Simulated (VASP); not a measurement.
Write the native input for VASP 6.6.1 that does the following.

```yaml
Task: single point
Functional: PBE
Dispersion: D3(BJ)
Potentials_or_basis: VASP PAW PBE potentials, release 64 (Zr_sv, Cu)
Cutoff: 520 eV
k_mesh: 4 × 4 × 4
Occupations: methfessel-paxton, width 0.14 eV
Spin: no spin polarisation
Dipole_correction: no
Further_INCAR_settings: ALGO = Fast; EDIFF = 1e-07; NBANDS = 18
```

The structure of ZrCu lies in POSCAR:

```
ZrCu
1.0
    3.2526642500      0.0000000000      0.0000000000
    0.0000000000      3.2526642500      0.0000000000
    0.0000000000      0.0000000000      3.2526642500
Zr Cu
1 1
Direct
    0.5120000000      0.8380000000      1.2530000000
    0.0120000000      0.3380000000      0.7530000000
```

The cell comes from a database or a generator and needn't be the stable form of this composition.

One way to write it, as run:

INCAR

```
PREC = Accurate
ENCUT = 520
EDIFF = 1E-7
ISMEAR = 1
SIGMA = 0.14
LREAL = F
LASPH = T
NELM = 60
ALGO = Fast
ISIF = 2
LWAVE = F
LCHARG = F
GGA = PE
IVDW = 12
NBANDS = 18
```

KPOINTS

```
Automatic mesh
0
Gamma
  4 4 4
```

Potentials or basis: VASP PAW PBE potentials, release 64 (Zr_sv, Cu).

Launch:

```bash
$ cat potpaw_PBE.64/Zr_sv/POTCAR potpaw_PBE.64/Cu/POTCAR > POTCAR
$ mpirun -np 1 vasp_std > vasp.out
```

It gave:

```json
{"Pressure": "-4.0 GPa", "Band gap on the k mesh": "none (metal or under the smearing width)", "Dispersion energy per atom": "-0.546 eV"}
```

Caveat: the k mesh is coarse (spacing up to 0.48 Å⁻¹), so the values aren't converged; pairwise dispersion overbinds metals, which lowers pressure and volume.

Wall time 31 s on 1 thread of AMD EPYC 7R43 64-Core Processor (Zen 3), with other jobs on the host, peak memory 0.1 GiB.
